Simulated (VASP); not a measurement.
# CdTe (F-43m) in VASP: a series of runs

One crystal, CdTe, is run at these levels: r2SCAN, LDA; tasks: single point.

Program: VASP 6.6.1. These are calculated values, not measurements. Logs are shortened: lines on timing, memory, paths and dates and some standing lists are left out, and cuts for length are marked.

### Step 1. The cell of the first run

It takes space group F-43m (No. 216, cubic). The conventional cell has a = 6.514 Å, b = 6.514 Å, c = 6.514 Å, α = 90.00°, β = 90.00°, γ = 90.00°. Cd (site symmetry -43m) has 4 Te at 2.82 Å as nearest neighbours. Around Te (site symmetry -43m) lie 4 Cd at 2.82 Å.

### Step 2. Single point, r2SCAN (strain hydro of +0.005)

File POSCAR:

```
CdTe
1.0
    0.0000000000      3.2572050000      3.2572050000
    3.2572050000      0.0000000000      3.2572050000
    3.2572050000      3.2572050000      0.0000000000
Cd Te
1 1
Direct
    0.0000000000      0.0000000000      0.0000000000
    0.7500000000      0.7500000000      0.7500000000
```

File INCAR.step1:

```
SYSTEM = CdTe
ALGO = Normal
EDIFF = 1E-4
ENCUT = 520
GGA = PE
ISMEAR = 0
LASPH = .True.
LCHARG = .False.
LREAL = .False.
LWAVE = .True.
NBANDS = 16
NELM = 60
PREC = Accurate
SIGMA = 0.01
```

File INCAR.step2:

```
SYSTEM = CdTe
ALGO = Normal
EDIFF = 1E-6
ENCUT = 520
ISIF = 2
ISMEAR = 0
ISTART = 1
LASPH = .True.
LCHARG = .False.
LMIXTAU = .True.
LREAL = .False.
LWAVE = .False.
METAGGA = R2SCAN
NBANDS = 16
NELM = 60
PREC = Accurate
SIGMA = 0.01
```

File KPOINTS:

```
k-points
0
Gamma
  6 6 6
  0 0 0
```

Potentials or basis: VASP PAW PBE potentials, release 64 (Cd, Te).

Launch:

```sh
cat potpaw_PBE.64/Cd/POTCAR potpaw_PBE.64/Te/POTCAR > POTCAR
cp INCAR.step1 INCAR
mpirun -np 1 vasp_std > vasp.out
cp INCAR.step2 INCAR
mpirun -np 1 vasp_std > vasp.out
```

OUTCAR:

```text
SYSTEM = CdTe
   EDIFF = 1E-6
   ENCUT = 520
   ISIF = 2
   ISMEAR = 0
   ISTART = 1
   LASPH = .True.
   LREAL = .False.
   METAGGA = R2SCAN
   NELM = 60
   PREC = Accurate

 ion  position               nearest neighbor table
   1  0.000  0.000  0.000-   2 2.82   2 2.82   2 2.82   2 2.82
   2  0.750  0.750  0.750-   1 2.82   1 2.82   1 2.82   1 2.82

  LATTYP: Found a face centered cubic cell.
 ALAT       =     6.5144100000

  Lattice vectors:

 A1 = (   0.0000000000,   3.2572050000,   3.2572050000)
 A2 = (   3.2572050000,   0.0000000000,   3.2572050000)
 A3 = (   3.2572050000,   3.2572050000,   0.0000000000)

Analysis of symmetry for initial positions (statically):
=====================================================================
 Subroutine PRICEL returns:
 Original cell was already a primitive cell.

 Routine SETGRP: Setting up the symmetry group for a
 face centered cubic supercell.

 Subroutine GETGRP returns: Found 24 space group operations
 (whereof 24 operations were pure point group operations)
 out of a pool of 48 trial point group operations.

The static configuration has the point symmetry T_d .

Analysis of symmetry for dynamics (positions and initial velocities):
=====================================================================
 Subroutine PRICEL returns:
 Original cell was already a primitive cell.

 Routine SETGRP: Setting up the symmetry group for a
 face centered cubic supercell.

 Subroutine GETGRP returns: Found 24 space group operations
 (whereof 24 operations were pure point group operations)
 out of a pool of 48 trial point group operations.

The dynamic configuration has the point symmetry T_d .

 Subroutine INISYM returns: Found 24 space group operations
 (whereof 24 operations are pure point group operations),
 and found     1 'primitive' translations

----------------------------------------------------------------------------------------

                                     Primitive cell

  volume of cell :      69.1139

  direct lattice vectors                    reciprocal lattice vectors
     0.000000000  3.257205000  3.257205000    -0.153505843  0.153505843  0.153505843
     3.257205000  0.000000000  3.257205000     0.153505843 -0.153505843  0.153505843
     3.257205000  3.257205000  0.000000000     0.153505843  0.153505843 -0.153505843

  length of vectors
     4.606383486  4.606383486  4.606383486     0.265879920  0.265879920  0.265879920

  position of ions in fractional coordinates (direct lattice)
     0.000000000  0.000000000  0.000000000
     0.750000000  0.750000000  0.750000000

  ion indices of the primitive-cell ions
   primitive index   ion index
                 1           1
                 2           2

----------------------------------------------------------------------------------------

 KPOINTS: k-points

Automatic generation of k-mesh.
 Grid dimensions read from file:
 generate k-points for:    6    6    6

 Generating k-lattice:

  Cartesian coordinates                     Fractional coordinates (reciprocal lattice)
    -0.025584307  0.025584307  0.025584307     0.166666667  0.000000000  0.000000000
     0.025584307 -0.025584307  0.025584307     0.000000000  0.166666667  0.000000000
     0.025584307  0.025584307 -0.025584307     0.000000000  0.000000000  0.166666667

  Length of vectors
     0.044313320  0.044313320  0.044313320

  Shift w.r.t. Gamma in fractional coordinates (k-lattice)
     0.000000000  0.000000000  0.000000000

 Subroutine IBZKPT returns following result:
 ===========================================

 Found     16 irreducible k-points:

 Following reciprocal coordinates:
            Coordinates               Weight
  0.000000  0.000000  0.000000      1.000000
  0.166667  0.000000  0.000000      8.000000
  0.333333  0.000000  0.000000      8.000000
  0.500000  0.000000  0.000000      4.000000
  0.166667  0.166667  0.000000      6.000000
  0.333333  0.166667  0.000000     24.000000
[... 8 lines left out ...]
 -0.333333  0.333333  0.166667     24.000000
 -0.333333  0.500000  0.166667     12.000000
   k-points           NKPTS =     16   k-points in BZ     NKDIM =     16   number of bands    NBANDS=     16
   number of dos      NEDOS =    301   number of ions     NIONS =      2
   total plane-waves  NPLWV =  46656
   dimension x,y,z NGX =    36 NGY =   36 NGZ =   36
   dimension x,y,z NGXF=    72 NGYF=   72 NGZF=   72
   ions per type =               1   1
   NGX,Y,Z   is equivalent  to a cutoff of  12.99, 12.99, 12.99 a.u.
   NGXF,Y,Z  is equivalent  to a cutoff of  25.99, 25.99, 25.99 a.u.
 SYSTEM =  CdTe
   PREC   = accura    normal or accurate (medium, high low for compatibility)
   ISTART =      1    job   : 0-new  1-cont  2-samecut
   ICHARG =      0    charge: 1-file 2-atom 10-const
   ISPIN  =      1    spin polarized calculation?
   LNONCOLLINEAR =      F non collinear calculations
   LSORBIT =      F    spin-orbit coupling
   LASPH  =      T    aspherical Exc in radial PAW
   ENCUT  =  520.0 eV  38.22 Ry    6.18 a.u.   8.56  8.56  8.56*2*pi/ulx,y,z
   NELM   =     60;   NELMIN=  2; NELMDL=  0     # of ELM steps
   EDIFF  = 0.1E-05   stopping-criterion for ELM
   LREAL  =      F    real-space projection
   EDIFFG = 0.1E-04   stopping-criterion for IOM
   NSW    =      0    number of steps for IOM
   IBRION =     -1    ionic relax: 0-MD 1-quasi-New 2-CG
   NFREE  =      0    steps in history (QN), initial steepest desc. (CG)
   ISIF   =      2    stress and relaxation
   ISYM   =      2    0-nonsym 1-usesym 2-fastsym
   POTIM  = 0.5000    time-step for ionic-motion
   TEBEG  =    0.0;   TEEND  =   0.0 temperature during run
   PSTRESS=    0.0 pullay stress
   NELECT =      18.0000    total number of electrons
   NUPDOWN=      -1.0000    fix difference up-down
   EMIN   =  10.00;   EMAX   =-10.00  energy-range for DOS
   EFERMI =   0.00;   METHOD = LEGACY
   ISMEAR =     0;   SIGMA  =   0.01  broadening in eV -4-tet -1-fermi 0-gaus
   EFERMI_NEDOS =   21; number of points for ismear=-14 and -15
   IALGO  =     38    algorithm
   IMIX   =      4    mixing-type and parameters
     AMIX     =   0.40;   BMIX     =  1.00
     AMIX_MAG =   1.60;   BMIX_MAG =  1.00
  volume/ion in A,a.u.               =      34.56       233.20
  Fermi-wavevector in a.u.,A,eV,Ry     =   1.045468  1.975647 14.871202  1.093002
  Thomas-Fermi vector in A             =   2.180264
   LORBIT       =      0    0 simple, 1 ext, 2 COOP (PROOUT), +10 PAW based schemes
   METAGGA = R2SCAN    functional components
   LHFCALC =     F    Hartree Fock is set to
   AEXX    =    0.0000 exact exchange contribution
   IVDW    =     0    specifies the selected vdW correction
   LEPSILON=     F    determine dielectric tensor
   LRPA    =     F    only Hartree local field effects (RPA)
 non-spin polarized calculation
 Gauss-broadening in eV      SIGMA  =   0.01
  energy-cutoff  :      520.00
  volume of cell :       69.11
 maximum number of plane-waves:      1874
 NGX is ok and might be reduce to    36
   NGX = 17   NGY = 17   NGZ = 17

 number of electron      18.0000000 magnetization

 Free energy of the ion-electron system (eV)
  ---------------------------------------------------
  ext. energy  EPLUGINS =         0.00000000
  ---------------------------------------------------
  free energy    TOTEN  =       -46.63670388 eV

  energy without entropy =      -46.63670388  energy(sigma->0) =      -46.63670388

 E-fermi :   2.0250     XC(G=0):  -9.0317

 val. band max:        1.9628553415   @ k =   0.0000   0.0000   0.0000
 cond. band min:       3.1847179949   @ k =   0.0000   0.0000   0.0000
 fundamental gap:      1.2218626534
 Fermi energy:         2.0249844544

 k-point     1 :       0.0000    0.0000    0.0000
  band No.  band energies     occupation
      1      -9.4740      2.00000
      2      -6.5490      2.00000
      3      -6.5490      2.00000
      4      -6.5490      2.00000
      5      -6.2764      2.00000
      6      -6.2764      2.00000
[... 8 lines left out ...]
     15      11.7652      0.00000
     16      11.7652      0.00000

 k-point     2 :       0.1667    0.0000    0.0000
  band No.  band energies     occupation
      1      -9.3744      2.00000
      2      -6.5301      2.00000
      3      -6.5301      2.00000
      4      -6.4599      2.00000
      5      -6.2774      2.00000
      6      -6.2774      2.00000
[... 8 lines left out ...]
     15      10.8757      0.00000
     16      10.8784      0.00000

 k-point     3 :       0.3333    0.0000    0.0000
  band No.  band energies     occupation
      1      -9.1762      2.00000
      2      -6.4968      2.00000
      3      -6.4968      2.00000
      4      -6.2735      2.00000
      5      -6.2735      2.00000
      6      -6.1680      2.00000
[... 8 lines left out ...]
     15      11.3193      0.00000
     16      11.3193      0.00000

 k-point     4 :       0.5000    0.0000    0.0000
  band No.  band energies     occupation
      1      -9.0797      2.00000
      2      -6.4835      2.00000
      3      -6.4835      2.00000
      4      -6.2677      2.00000
      5      -6.2677      2.00000
      6      -5.9142      2.00000
[... 8 lines left out ...]
     15      12.8177      0.00000
     16      12.8177      0.00000
[... 172 lines left out ...]
 k-point    14 :       0.5000    0.3333    0.1667
  band No.  band energies     occupation
      1      -9.0516      2.00000
      2      -6.4507      2.00000
      3      -6.4425      2.00000
      4      -6.3166      2.00000
      5      -6.2635      2.00000
      6      -5.9478      2.00000
[... 8 lines left out ...]
     15      12.8229      0.00000
     16      13.9560      0.00000

 k-point    15 :      -0.3333    0.3333    0.1667
  band No.  band energies     occupation
      1      -8.9913      2.00000
      2      -6.4409      2.00000
      3      -6.4282      2.00000
      4      -6.3004      2.00000
      5      -6.2728      2.00000
      6      -5.7580      2.00000
[... 8 lines left out ...]
     15      13.0244      0.00000
     16      13.7083      0.00000

 k-point    16 :      -0.3333    0.5000    0.1667
  band No.  band energies     occupation
      1      -8.9618      2.00000
      2      -6.4129      2.00000
      3      -6.4118      2.00000
      4      -6.3245      2.00000
      5      -6.2630      2.00000
      6      -5.7078      2.00000
[... 8 lines left out ...]
     15      13.5387      0.00000
     16      13.9377      0.00000

------------------------ aborting loop because EDIFF is reached ----------------------------------------

  FORCE on cell =-STRESS in cart. coord.  units (eV):
  Direction    XX          YY          ZZ          XY          YZ          ZX
  --------------------------------------------------------------------------------------
  -------------------------------------------------------------------------------------
  Total        0.4204917      0.4204917      0.4204917      0.0000000      0.0000000      0.0000000
  in kB        9.7477124      9.7477124      9.7477124      0.0000000      0.0000000      0.0000000
  external PRESSURE =       9.7477124 kB  Pullay stress =       0.0000000 kB

 VOLUME and BASIS-vectors are now :
 -----------------------------------------------------------------------------
  energy-cutoff  :      520.00
  volume of cell :       69.11
      direct lattice vectors                 reciprocal lattice vectors
     0.000000000  3.257205000  3.257205000    -0.153505843  0.153505843  0.153505843
     3.257205000  0.000000000  3.257205000     0.153505843 -0.153505843  0.153505843
     3.257205000  3.257205000  0.000000000     0.153505843  0.153505843 -0.153505843

 POSITION                                       TOTAL-FORCE (eV/Angst)
 -----------------------------------------------------------------------------------
      0.00000      0.00000      0.00000        -0.000000     -0.000000     -0.000000
      4.88581      4.88581      4.88581         0.000000      0.000000      0.000000
 -----------------------------------------------------------------------------------
    total drift:                                0.000001      0.000001      0.000001

  FREE ENERGIE OF THE ION-ELECTRON SYSTEM (eV)
  ---------------------------------------------------
  free  energy   TOTEN  =       -46.6367038812 eV

  energy  without entropy=      -46.6367038812  energy(sigma->0) =      -46.63670388
```

Wall time 31 s (1 thread of Intel Xeon 6975P-C (Granite Rapids), shared host); peak memory 0.22 GiB.

Results:

* Free energy: -46.6367 eV
* Pressure: 1.0 GPa
* Band gap on the k mesh: 1.22 eV, direct

Levels at points of the mesh, in eV from the valence-band top:
| k point | band 5 | band 6 | band 7 | band 8 | band 9 | band 10 | band 11 | band 12 | band 13 | band 14 |
| --- | --- | --- | --- | --- | --- | --- | --- | --- | --- | --- |
| (0.00, 0.00, 0.00) | -8.24 | -8.24 | 0.00 | 0.00 | 0.00 | 1.22 | 5.04 | 5.04 | 5.04 | 7.91 |
| (0.50, 0.00, 0.00) | -8.23 | -7.88 | -4.41 | -0.77 | -0.77 | 2.22 | 5.59 | 5.59 | 7.40 | 9.17 |
| (0.50, 0.50, 0.00) | -8.21 | -7.73 | -4.28 | -1.86 | -1.86 | 2.91 | 2.99 | 9.37 | 9.74 | 9.74 |

Caveat: the PAW data sets were made with another functional, which shifts forces and pressure a little; spin-orbit coupling is left out, which moves the levels of the heavy elements.

### Step 3. Single point, LDA, non-collinear spin, zero start, spin-orbit coupling (strain zz of -0.005)

File INCAR:

```
PREC     = Accurate       # precision mode
ENCUT    = 520            # plane-wave cutoff, eV
EDIFF    = 1E-6           # SCF threshold, eV
ISMEAR   = 0              # smearing method
SIGMA    = 0.01           # smearing width, eV
LREAL    = False          # projectors in reciprocal space
LASPH    = True           # aspherical terms in the spheres
NELM     = 150            # most SCF steps
ALGO     = Normal         # electronic algorithm
ISIF     = 2              # what is computed and relaxed
LWAVE    = False          # write WAVECAR
LCHARG   = True           # write CHGCAR
LNONCOLLINEAR= True           # non-collinear magnetism
MAGMOM   = 0 0 0 0 0 0    # initial moments
LORBIT   = 11             # projections on sites
LSORBIT  = True           # spin-orbit coupling
GGA_COMPAT= False        
LORBMOM  = True         
LVHAR    = True         
NBANDS   = 30             # bands
```

File KPOINTS:

```
regular mesh
0
Gamma
  8 8 8
```

File POSCAR:

```
CdTe
1.0
    0.0000000000      3.2410000000      3.2247950000
    3.2410000000      0.0000000000      3.2247950000
    3.2410000000      3.2410000000      0.0000000000
Cd Te
1 1
Direct
    0.0000000000      0.0000000000      0.0000000000
    0.7500000000      0.7500000000      0.7500000000
```

Potentials or basis: VASP PAW LDA potentials, release 64 (Cd, Te).

Launch:

```sh
cat potpaw_LDA.64/Cd/POTCAR potpaw_LDA.64/Te/POTCAR > POTCAR
mpirun -np 1 vasp_ncl > vasp.out
```

Wall time 2.8 min (1 thread of Intel Xeon 6975P-C (Granite Rapids), shared host); peak memory 0.46 GiB.

The run converged. Its results:

| Property | Result |
| --- | --- |
| Free energy | -6.1795 eV |
| Pressure | -1.0 GPa |
| Net moment | 0.00 μB per cell |
| Valence electrons inside the program's atomic spheres | Cd 10.33; Te 3.43 |

Stress tensor (GPa, compression positive):
```
-1.00  0.00  0.00
 0.00 -1.00  0.00
 0.00  0.00 -0.90
```

Moments on the atoms (μB; x, y, z):
```
Cd  0.00 0.00 0.00
Te  0.00 0.00 0.00
```
